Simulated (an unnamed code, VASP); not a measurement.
# Cross-check of SiO2 (amorphous SiO2) between VASP and the unnamed code

Aim: how closely do two programs agree when they are given the same cell, functional and k mesh? Of the first pair: The structure shown is the start of the unnamed-code relaxation below; VASP solves that cell, so the two are compared at the walk's first step.

Method: plane waves, with VASP 6.6.1 beside it; PBE, in the unnamed code.

**1. The structure**

The cell holds 84 atoms: 28 Si and 56 O. Cell: a = 10.829 Å, b = 10.829 Å, c = 10.829 Å, α = 90.0°, β = 90.0°, γ = 90.0°. As first built, before any earlier steps moved the atoms or strained the cell (in the runner's words): 84 atoms (28 Si, 56 O) placed at random at 2.2 g/cm^3, melted at 5000 K for 10 ps at fixed volume with the Morse and Coulomb pair potential with partial charges (Pedone, Malavasi, Menziani, Cormack and Segre, J. Phys. Chem. B 110, 11780 (2006)). Quenched from 5000 K to 300 K at 50 K/ps and fixed volume, held 5 ps, then minimised at fixed cell.

**2. The unnamed code: relaxation, PBE**

The unnamed code runs on its default PAW (the set named soft_2) files.

The two programs are compared at the cell with which this relaxation starts, whose forces are those of its first step.

Input file input.yaml:

```yaml
crystal:
  lattice:
    - [10.8288, 0.0, 0.0]
    - [0.0, 10.8288, 0.0]
    - [0.0, 0.0, 10.8288]
  atoms:
    - { symbol: Si, position: [0.74643, 0.28874, 0.61554] }
    - { symbol: Si, position: [0.46169, 0.86242, 0.38734] }
    - { symbol: Si, position: [0.96049, 0.72541, 0.66357] }
    - { symbol: Si, position: [0.27779, 8.0e-05, 0.19475] }
    - { symbol: Si, position: [0.46658, 0.14967, 0.0388] }
    - { symbol: Si, position: [0.87258, 0.03853, 0.07485] }
    - { symbol: Si, position: [0.77946, 0.71689, 0.86691] }
    - { symbol: Si, position: [0.72633, 0.49257, 0.25434] }
    - { symbol: Si, position: [0.1053, 0.69237, 0.27455] }
    - { symbol: Si, position: [0.31948, 0.01494, 0.65232] }
    - { symbol: Si, position: [0.15804, 0.42551, 0.96082] }
    - { symbol: Si, position: [0.53791, 0.11607, 0.48999] }
    - { symbol: Si, position: [0.10752, 0.90018, 0.47918] }
    - { symbol: Si, position: [0.30928, 0.49835, 0.19297] }
    - { symbol: Si, position: [0.46987, 0.32064, 0.82979] }
    - { symbol: Si, position: [0.40474, 0.75232, 0.64942] }
    - { symbol: Si, position: [0.87483, 0.48768, 0.01696] }
    - { symbol: Si, position: [0.17956, 0.66206, 0.809] }
    - { symbol: Si, position: [0.91187, 0.57178, 0.44254] }
    - { symbol: Si, position: [0.21326, 0.25611, 0.73449] }
    - { symbol: Si, position: [0.75974, 0.24966, 0.88663] }
    - { symbol: Si, position: [0.03289, 0.1101, 0.31249] }
    - { symbol: Si, position: [0.09772, 0.84275, 0.02905] }
    - { symbol: Si, position: [0.5278, 0.6883, 0.1754] }
    - { symbol: Si, position: [0.62884, 0.90876, 0.0196] }
    - { symbol: Si, position: [0.51394, 0.30201, 0.26829] }
    - { symbol: Si, position: [0.01848, 0.32118, 0.50819] }
    - { symbol: Si, position: [0.60041, 0.53857, 0.72054] }
    - { symbol: O, position: [0.15989, 0.31474, 0.86082] }
    - { symbol: O, position: [0.53992, 0.23344, 0.13744] }
    - { symbol: O, position: [0.49939, 0.20268, 0.37562] }
    - { symbol: O, position: [0.54716, 0.80455, 0.08637] }
    - { symbol: O, position: [0.981, 0.94087, 0.02474] }
    - { symbol: O, position: [0.05704, 0.63355, 0.73027] }
    - { symbol: O, position: [0.1463, 0.80585, 0.36701] }
    - { symbol: O, position: [0.03835, 0.82366, 0.58573] }
    - { symbol: O, position: [0.01237, 0.46527, 0.47608] }
    - { symbol: O, position: [0.07367, 0.7397, 0.13688] }
    - { symbol: O, position: [0.84448, 0.62897, 0.97121] }
    - { symbol: O, position: [0.60883, 0.25102, 0.85357] }
    - { symbol: O, position: [0.63507, 0.3829, 0.28582] }
    - { symbol: O, position: [0.82137, 0.14393, 0.9756] }
    - { symbol: O, position: [0.01705, 0.00035, 0.41532] }
    - { symbol: O, position: [0.4097, 0.24716, 0.94282] }
    - { symbol: O, position: [0.39666, 0.39664, 0.26009] }
    - { symbol: O, position: [0.28425, 0.69453, 0.7111] }
    - { symbol: O, position: [0.98135, 0.65117, 0.33978] }
    - { symbol: O, position: [0.74778, 0.95874, 0.09972] }
    - { symbol: O, position: [0.51873, 0.75362, 0.30824] }
    - { symbol: O, position: [0.51313, 0.64881, 0.66371] }
    - { symbol: O, position: [0.42504, 0.09455, 0.58395] }
    - { symbol: O, position: [0.36464, 0.931, 0.29505] }
    - { symbol: O, position: [0.70227, 0.61499, 0.79143] }
    - { symbol: O, position: [0.54734, 0.03065, 0.99238] }
    - { symbol: O, position: [0.16674, 0.07371, 0.25864] }
    - { symbol: O, position: [0.64359, 0.59621, 0.18386] }
    - { symbol: O, position: [0.4083, 0.6041, 0.14641] }
    - { symbol: O, position: [0.69436, 0.82772, 0.91349] }
    - { symbol: O, position: [0.65026, 0.18846, 0.55832] }
    - { symbol: O, position: [0.36049, 0.09247, 0.12016] }
    - { symbol: O, position: [0.80445, 0.24409, 0.74705] }
    - { symbol: O, position: [0.21405, 0.91125, 0.09337] }
    - { symbol: O, position: [0.66728, 0.42148, 0.64265] }
    - { symbol: O, position: [0.22143, 0.96698, 0.54767] }
    - { symbol: O, position: [0.78772, 0.53017, 0.38089] }
    - { symbol: O, position: [0.87054, 0.30171, 0.53828] }
    - { symbol: O, position: [0.04077, 0.23639, 0.38805] }
    - { symbol: O, position: [0.93426, 0.09821, 0.19904] }
    - { symbol: O, position: [0.88498, 0.64862, 0.56432] }
    - { symbol: O, position: [0.83559, 0.46587, 0.15796] }
    - { symbol: O, position: [0.3924, 0.8963, 0.71019] }
    - { symbol: O, position: [0.87774, 0.77408, 0.77294] }
    - { symbol: O, position: [0.11881, 0.28842, 0.61867] }
    - { symbol: O, position: [0.55255, 0.97437, 0.4352] }
    - { symbol: O, position: [0.21306, 0.54482, 0.88856] }
    - { symbol: O, position: [0.79477, 0.38382, 0.94201] }
    - { symbol: O, position: [0.5141, 0.46023, 0.81746] }
    - { symbol: O, position: [0.23698, 0.42475, 0.0859] }
    - { symbol: O, position: [0.20742, 0.5833, 0.26497] }
    - { symbol: O, position: [0.40583, 0.79452, 0.50723] }
    - { symbol: O, position: [0.01701, 0.45761, 0.99429] }
    - { symbol: O, position: [0.13899, 0.77493, 0.90303] }
    - { symbol: O, position: [0.35808, 0.3101, 0.72796] }
    - { symbol: O, position: [0.24061, 0.10827, 0.7365] }
kpoints:
  mp_grid: { grid: [1, 1, 1] }
hamiltonian:
  xc: pbe
scf:
  occupations: { method: fermi_dirac, width: 0.025 }
output:
  forces: true
relax:
  f_tol: 0.04
  max_steps: 250
  cell: {}
```

Command:

```
$ dft run input.yaml --threads 4 --pin off --max-ram 8192MiB --backend cpu --events-out ev --progress --plain --runs-dir out
```

Numbers of over 12 decimals in the logs are rounded to 6 here.

Log:

```text
Engine: dft, aarch64-unknown-linux-gnu
Pseudopotentials: kind: paw
Pseudopotential: Si, paw, valence charge 4, recommended cutoff 420 eV (normal), Si.paw
Pseudopotential: O, paw, valence charge 6, recommended cutoff 420 eV (normal), O.paw
Functional definition: PBE
  parameter kappa = 0.804
  parameter beta = 0.066725
  exchange = pbe_x(kappa = kappa, mu = beta*pi^2/3)
  correlation = pbe_c(beta = beta)
Crystal: 84 atoms, lattice volume = 1269.817 Å³
Basis set: ecut = 420 eV, 24837 PW (Γ), exchange–correlation on 150×150×150 points (8 copies of the dense FFT grid, shifted against one another)
Bands: 308, of which v1, the nominal top of the filled ones, is band 224 counted from 1 (223 counted from 0)
Symmetry: 1 space group operations
Space group: P1 (ITA 1), of the structure as read, at distance tolerance 1.1e-4 Å
k-points: 1
Non-local potential: Si, projectors of the file, l = 0: 2, l = 1: 2, l = 2: 2
Non-local potential: O, projectors of the file, l = 0: 2, l = 1: 2, l = 2: 1
PAW form: soft (Blöchl's): semilocal exchange-correlation on the pseudo side does not see the compensation charge
PAW one-centre angular grid: Si, 110 points (default); XC on 64 Gauss nodes
PAW one-centre angular grid: O, 110 points (default); XC on 64 Gauss nodes
Initial density: superposition of atomic densities (neutral atoms: chi_scale 0, normalization atom), corrected by the library's trained network
Initial wavefunctions: pseudopotential atomic-orbital guess
Functional: x = pbe(κ = 0.804, μ = 0.219515), c = pbe(β = 0.066725)
SCF iter   1: F=—  HF=-49664.486633 eV  |F-HF|=—  |Δ(HF+E_count)|=         —  Δρ=1.96e-3  dr2=3.59e-2  ethr=1.77e-3  ⟨swp⟩=7.0  Hψ=1544  notcnv=0  defer=49
preconditioner: auto → Resta (q_TF=auto, 2.293 Å⁻¹)  ε∞=2.8  [insulator: Δε(μ)=4.784 eV  Ē_g=16.324 eV  σ=0.025 eV  W_gap=1.00  n_scr=250 (ndim 8)  ℏωp=22.1 eV  f_vac=0.255  D(μ)=0.00/eV (n_scr^D=0)  ε∞_Penn≈2.8]
SCF iter   2: F=—  HF=-49664.486241 eV  |F-HF|=—  |Δ(HF+E_count)|=   3.92e-4  Δρ=9.05e-4  dr2=6.45e-3  ethr=8.01e-6  ⟨swp⟩=2.0  Hψ=529  notcnv=0  defer=78
SCF iter   3: F=—  HF=-49664.489637 eV  |F-HF|=—  |Δ(HF+E_count)|=   3.40e-3  Δρ=3.39e-4  dr2=1.59e-3  ethr=1.44e-6  ⟨swp⟩=3.0  Hψ=390  notcnv=0  defer=78
SCF iter   4: F=—  HF=-49664.489971 eV  |F-HF|=—  |Δ(HF+E_count)|=   3.34e-4  Δρ=8.76e-5  dr2=1.27e-4  ethr=3.55e-7  ⟨swp⟩=2.0  Hψ=402  notcnv=0  defer=78
SCF iter   5: F=—  HF=-49664.489962 eV  |F-HF|=—  |Δ(HF+E_count)|=   9.10e-6  Δρ=5.69e-5  dr2=3.39e-5  ethr=2.83e-8  ⟨swp⟩=2.0  Hψ=414  notcnv=0  defer=78
SCF iter   6: F=—  HF=-49664.488271 eV  |F-HF|=—  |Δ(HF+E_count)|=   1.69e-3  Δρ=1.34e-5  dr2=2.28e-6  ethr=7.57e-9  ⟨swp⟩=2.0  Hψ=448  notcnv=0  defer=78
SCF iter   7: F=—  HF=-49664.488270 eV  |F-HF|=—  |Δ(HF+E_count)|=   1.06e-7  Δρ=5.39e-6  dr2=3.54e-7  ethr=5.08e-10  ⟨swp⟩=2.0  Hψ=405  notcnv=0  defer=78
SCF iter   8: F=-49664.488270 eV  HF=-49664.488270 eV  |F-HF|=6.59e-8  |Δ(HF+E_count)|=   9.50e-8  Δρ=2.75e-6  dr2=8.12e-8  ethr=2.23e-11  ⟨swp⟩=4.0  Hψ=933  notcnv=0
SCF 1 converged in 8 iterations: F = -49664.488270 eV  dr2 = 8.12e-8
  greatest PAW one-centre occupation: 0.867 electrons in one spin orbital (limit 2), on the O atom at site 43 (counted from 0), in its partial waves of l = 0
relax step   1: F+E_penalty+E_count = -49664.48827033 eV  Δ(F+E_penalty+E_count) = +0.000e0 eV  max|allowed force component| = 1.995e0 eV/Å  Δτ_max = 0.0000 Å  P = +2.985 GPa  Ω = 1269.817 Å³  (8 SCF iters, dr2 threshold 1.00e-7 eV, accepted)
Crystal: 84 atoms, lattice volume = 1276.661 Å³
Basis set: ecut = 420 eV, 24919 PW (Γ), exchange–correlation on 150×150×150 points (8 copies of the dense FFT grid, shifted against one another)
Initial density: handed on by an earlier stage of this run
Initial wavefunctions: those handed on with the density
iter 1 solved again at ethr=8.73e-5 eV; its pass at ethr=3.10e-3 eV (dr2=3.91e-1 eV) is discarded
SCF iter   1: F=—  HF=-49666.473492 eV  |F-HF|=—  |Δ(HF+E_count)|=         —  Δρ=6.79e-3  dr2=3.81e-1  ethr=8.73e-5  ⟨swp⟩=6.0  Hψ=1570  notcnv=0
preconditioner: auto → Resta (q_TF=auto, 2.291 Å⁻¹)  ε∞=2.8  [insulator: Δε(μ)=5.009 eV  Ē_g=16.295 eV  σ=0.025 eV  W_gap=1.00  n_scr=250 (ndim 8)  ℏωp=22.0 eV  f_vac=0.256  D(μ)=0.00/eV (n_scr^D=0)  ε∞_Penn≈2.8]
SCF iter   2: F=—  HF=-49666.403373 eV  |F-HF|=—  |Δ(HF+E_count)|=   7.01e-2  Δρ=3.43e-3  dr2=9.00e-2  ethr=8.50e-5  ⟨swp⟩=5.0  Hψ=610  notcnv=0
SCF iter   3: F=—  HF=-49666.398540 eV  |F-HF|=—  |Δ(HF+E_count)|=   4.83e-3  Δρ=1.24e-3  dr2=1.42e-2  ethr=2.01e-5  ⟨swp⟩=4.0  Hψ=555  notcnv=0
SCF iter   4: F=—  HF=-49666.396539 eV  |F-HF|=—  |Δ(HF+E_count)|=   2.00e-3  Δρ=2.67e-4  dr2=8.12e-4  ethr=3.18e-6  ⟨swp⟩=2.0  Hψ=476  notcnv=0
SCF iter   5: F=—  HF=-49666.395127 eV  |F-HF|=—  |Δ(HF+E_count)|=   1.41e-3  Δρ=1.28e-4  dr2=1.67e-4  ethr=1.81e-7  ⟨swp⟩=2.0  Hψ=476  notcnv=0
[...]
atom  62  O      0.00171462     0.00257776     0.00030259
  atom  63  O      0.00058086     0.00143523    -0.00201050
  atom  64  O      0.00207492     0.00000978    -0.00018692
  atom  65  O      0.00035027    -0.00068029    -0.00097639
  atom  66  O      0.00215538    -0.00065404    -0.00020338
  atom  67  O     -0.00113589    -0.00026323     0.00115360
  atom  68  O      0.00102093    -0.00113101     0.00053198
  atom  69  O     -0.00014652    -0.00175247    -0.00350181
  atom  70  O     -0.00301410     0.00159620    -0.00117373
  atom  71  O     -0.00039165     0.00214055     0.00146360
  atom  72  O     -0.00334704     0.00015952     0.00268018
  atom  73  O     -0.00076465    -0.00035726    -0.00030594
  atom  74  O      0.00029113     0.00294794    -0.00065351
  atom  75  O     -0.00131140    -0.00406902     0.00223720
  atom  76  O     -0.00374385    -0.00387130    -0.00110943
  atom  77  O     -0.00081389    -0.00199306     0.00366869
  atom  78  O      0.00088485     0.00149780     0.00019452
  atom  79  O      0.00328732    -0.00051053     0.00242332
  atom  80  O     -0.00210301     0.00427465    -0.00190375
  atom  81  O     -0.00158794    -0.00122298    -0.00083400
  atom  82  O     -0.00163821     0.00362852     0.00302819
  atom  83  O      0.00405926     0.00270757    -0.00113150
  atom  84  O      0.00001284    -0.00148886    -0.00025187
  max |Σ_I F_I| component: 1.64e-5 eV/Å
--- Stress (GPa, compression-positive) ---
       -0.001255       0.023200      -0.023021
        0.023204      -0.021978      -0.006024
       -0.023019      -0.006026       0.000704
  P = ⅓ Tr σ = -0.0075 GPa (-0.075 kbar)
--- Relaxed structure (7 steps of the walk, 7 accepted, 2 SCFs on fresh bases) ---
  F+E_penalty+E_count = -49669.10944594 eV   max|allowed force component| = 5.345e-3 eV/Å   (the final SCF, on the basis selected at the relaxed cell)
  cell:  # Å, volume = 1221.2066 Å³
    - [10.721351, 0.440986, -0.334754]
    - [0.440986, 10.490849, -0.054060]
    - [-0.334754, -0.054060, 10.886891]
  atoms:
    - { symbol: Si, position: [0.750424, 0.269388, 0.620159] }
    - { symbol: Si, position: [0.461281, 0.854849, 0.388848] }
    - { symbol: Si, position: [0.951393, 0.747970, 0.659736] }
    - { symbol: Si, position: [0.274426, 0.013816, 0.188125] }
    - { symbol: Si, position: [0.463690, 0.155446, 0.051565] }
    - { symbol: Si, position: [0.863573, 0.030552, 0.079221] }
    - { symbol: Si, position: [0.768869, 0.714145, 0.853310] }
    - { symbol: Si, position: [0.734017, 0.481713, 0.247630] }
    - { symbol: Si, position: [0.114649, 0.692733, 0.289202] }
    - { symbol: Si, position: [0.330851, 0.016612, 0.647703] }
    - { symbol: Si, position: [0.159331, 0.431077, 0.958539] }
    - { symbol: Si, position: [0.544055, 0.103051, 0.495167] }
    - { symbol: Si, position: [0.098243, 0.910478, 0.493824] }
    - { symbol: Si, position: [0.318045, 0.507183, 0.194176] }
    - { symbol: Si, position: [0.474942, 0.324124, 0.834821] }
    - { symbol: Si, position: [0.397855, 0.748358, 0.639709] }
    - { symbol: Si, position: [0.867267, 0.484442, 0.013048] }
    - { symbol: Si, position: [0.176444, 0.667752, 0.804228] }
    - { symbol: Si, position: [0.912296, 0.589356, 0.432793] }
    - { symbol: Si, position: [0.222197, 0.256516, 0.741541] }
    - { symbol: Si, position: [0.756429, 0.245005, 0.880291] }
    - { symbol: Si, position: [0.021218, 0.113956, 0.312412] }
    - { symbol: Si, position: [0.110233, 0.845989, 0.036889] }
    - { symbol: Si, position: [0.522199, 0.684946, 0.175500] }
    - { symbol: Si, position: [0.622284, 0.901795, 0.018071] }
    - { symbol: Si, position: [0.539012, 0.295307, 0.274261] }
    - { symbol: Si, position: [0.010129, 0.321361, 0.513606] }
    - { symbol: Si, position: [0.599553, 0.523291, 0.716232] }
    - { symbol: O, position: [0.162846, 0.303237, 0.870847] }
    - { symbol: O, position: [0.565297, 0.210084, 0.150954] }
    - { symbol: O, position: [0.506462, 0.202335, 0.383188] }
    - { symbol: O, position: [0.541126, 0.804568, 0.088237] }
    - { symbol: O, position: [0.980937, 0.940560, 0.027072] }
    - { symbol: O, position: [0.052044, 0.637225, 0.719117] }
    - { symbol: O, position: [0.144027, 0.798430, 0.396517] }
    - { symbol: O, position: [0.027564, 0.864366, 0.612214] }
    - { symbol: O, position: [0.0072074, 0.474445, 0.492605] }
    - { symbol: O, position: [0.098952, 0.744653, 0.147824] }
    - { symbol: O, position: [0.830816, 0.635392, 0.975182] }
    - { symbol: O, position: [0.607878, 0.232925, 0.836187] }
    - { symbol: O, position: [0.671578, 0.358178, 0.298772] }
    - { symbol: O, position: [0.812830, 0.136171, 0.976078] }
    - { symbol: O, position: [-0.00110206, 0.010719, 0.418138] }
    - { symbol: O, position: [0.417501, 0.274528, 0.959478] }
    - { symbol: O, position: [0.422432, 0.405256, 0.261010] }
    - { symbol: O, position: [0.278548, 0.698815, 0.706265] }
    - { symbol: O, position: [0.979418, 0.647380, 0.318930] }
    - { symbol: O, position: [0.746641, 0.942870, 0.100667] }
    - { symbol: O, position: [0.533046, 0.737161, 0.316674] }
    - { symbol: O, position: [0.506668, 0.631588, 0.643952] }
    - { symbol: O, position: [0.426531, 0.105087, 0.583506] }
    - { symbol: O, position: [0.362382, 0.933540, 0.291926] }
[...]
- { symbol: O, position: [0.519944, 0.468972, 0.826192] }
    - { symbol: O, position: [0.238083, 0.428014, 0.091489] }
    - { symbol: O, position: [0.224523, 0.574562, 0.294242] }
    - { symbol: O, position: [0.388551, 0.785476, 0.493576] }
    - { symbol: O, position: [0.013491, 0.458988, 0.986452] }
    - { symbol: O, position: [0.137621, 0.780570, 0.903557] }
    - { symbol: O, position: [0.358059, 0.319495, 0.729516] }
    - { symbol: O, position: [0.260447, 0.102293, 0.752753] }
```

Elapsed: 88 s, on 4 threads of Arm Neoverse V1, shared host; peak memory 1.4 GiB.

In the SCF lines HF is the Harris–Foulkes energy and dr2 the Hartree energy of the density residual, in eV; the loop may stop once dr2 is under the threshold and the program's other checks hold. Hψ counts applications of the Hamiltonian.

[end of part 1 of 2]

[Lines on the potential files, build, host, timing and source positions are cut from VASP's logs without a mark.]

[Logs are printed without paths, hosts, clocks, repeated set-up lines and the standing remarks that a program may print on its own settings, such as how far it seeks lower states.]

[Hosts, paths, dates, database ids (printed as entryN), source tags and the programs' standing remarks are cut or masked in the printed files.]

[VASP runs that did not converge can be left out without a line of their own.]
